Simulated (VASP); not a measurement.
Crystal: KFe2S2.

```xyz
5
Lattice="-1.8234 1.8234 6.3251 1.8234 -1.8234 6.3251 1.8234 1.8234 -6.3251" Properties=species:S:1:pos:R:3 pbc="T T T"
K     0.0000    0.0000    0.0000
Fe    0.0000    1.8234    3.1625
Fe    1.8234    0.0000    3.1625
S     0.0000    0.0000    8.3205
S     0.0000    0.0000    4.3296
```

The cell comes from a database or a generator and needn't be the stable form of this composition.

```yaml
Program: VASP 6.6.1
Task: relaxation of cell and atoms
Functional: PBE
Potentials_or_basis: VASP PAW PBE potentials, release 64 (K_sv, Fe, S)
Cutoff: 600 eV
k_mesh: 6 × 6 × 6
Occupations: gaussian, width 0.1 eV
Spin: no spin polarisation
```

At the start: pressure 3.5 GPa; volume 16.82 Å³/atom.

**Question.** Where does the relaxation end?

**Answer.** Over 5 steps the energy falls by 5.9 meV/atom and the volume is 17.39 Å³/atom (+3.4 %); space group I4/mmm (No. 139, to 0.05 Å).

Step by step:
| step | energy change (eV) | largest force (eV/Å) | pressure (GPa) | volume (Å³) |
| --- | --- | --- | --- | --- |
| 1 | 0.0000 | 0.3761 | 3.54 | 84.11 |
| 2 | -0.0020 | 0.5226 | -2.74 | 88.72 |
| 3 | -0.0281 | 0.0995 | 0.13 | 86.39 |
| 4 | -0.0289 | 0.0600 | 0.09 | 86.59 |
| 5 | -0.0295 | 0.0113 | 0.02 | 86.95 |

Final structure:
```
K Fe S
1.0
    -1.84416    1.84416    6.39171
     1.84416   -1.84416    6.39171
     1.84416    1.84416   -6.39171
K Fe S
1 2 2
Direct
  0.00000 0.00000 0.00000
  0.75000 0.25000 0.50000
  0.25000 0.75000 0.50000
  0.65793 0.65793 0.00000
  0.34207 0.34207 0.00000
```

Caveat: the k mesh is coarse (spacing up to 0.41 Å⁻¹), so the values aren't converged; the run has no spin polarisation.

Timing: the PBE cell relaxation behind this (5 atoms in its input) took 7.3 min (wall time) on one MPI rank of Intel Xeon 6975P-C (Granite Rapids). The command was `mpirun -np 1 vasp_std > vasp.out`. The host was shared, so the time is rough.
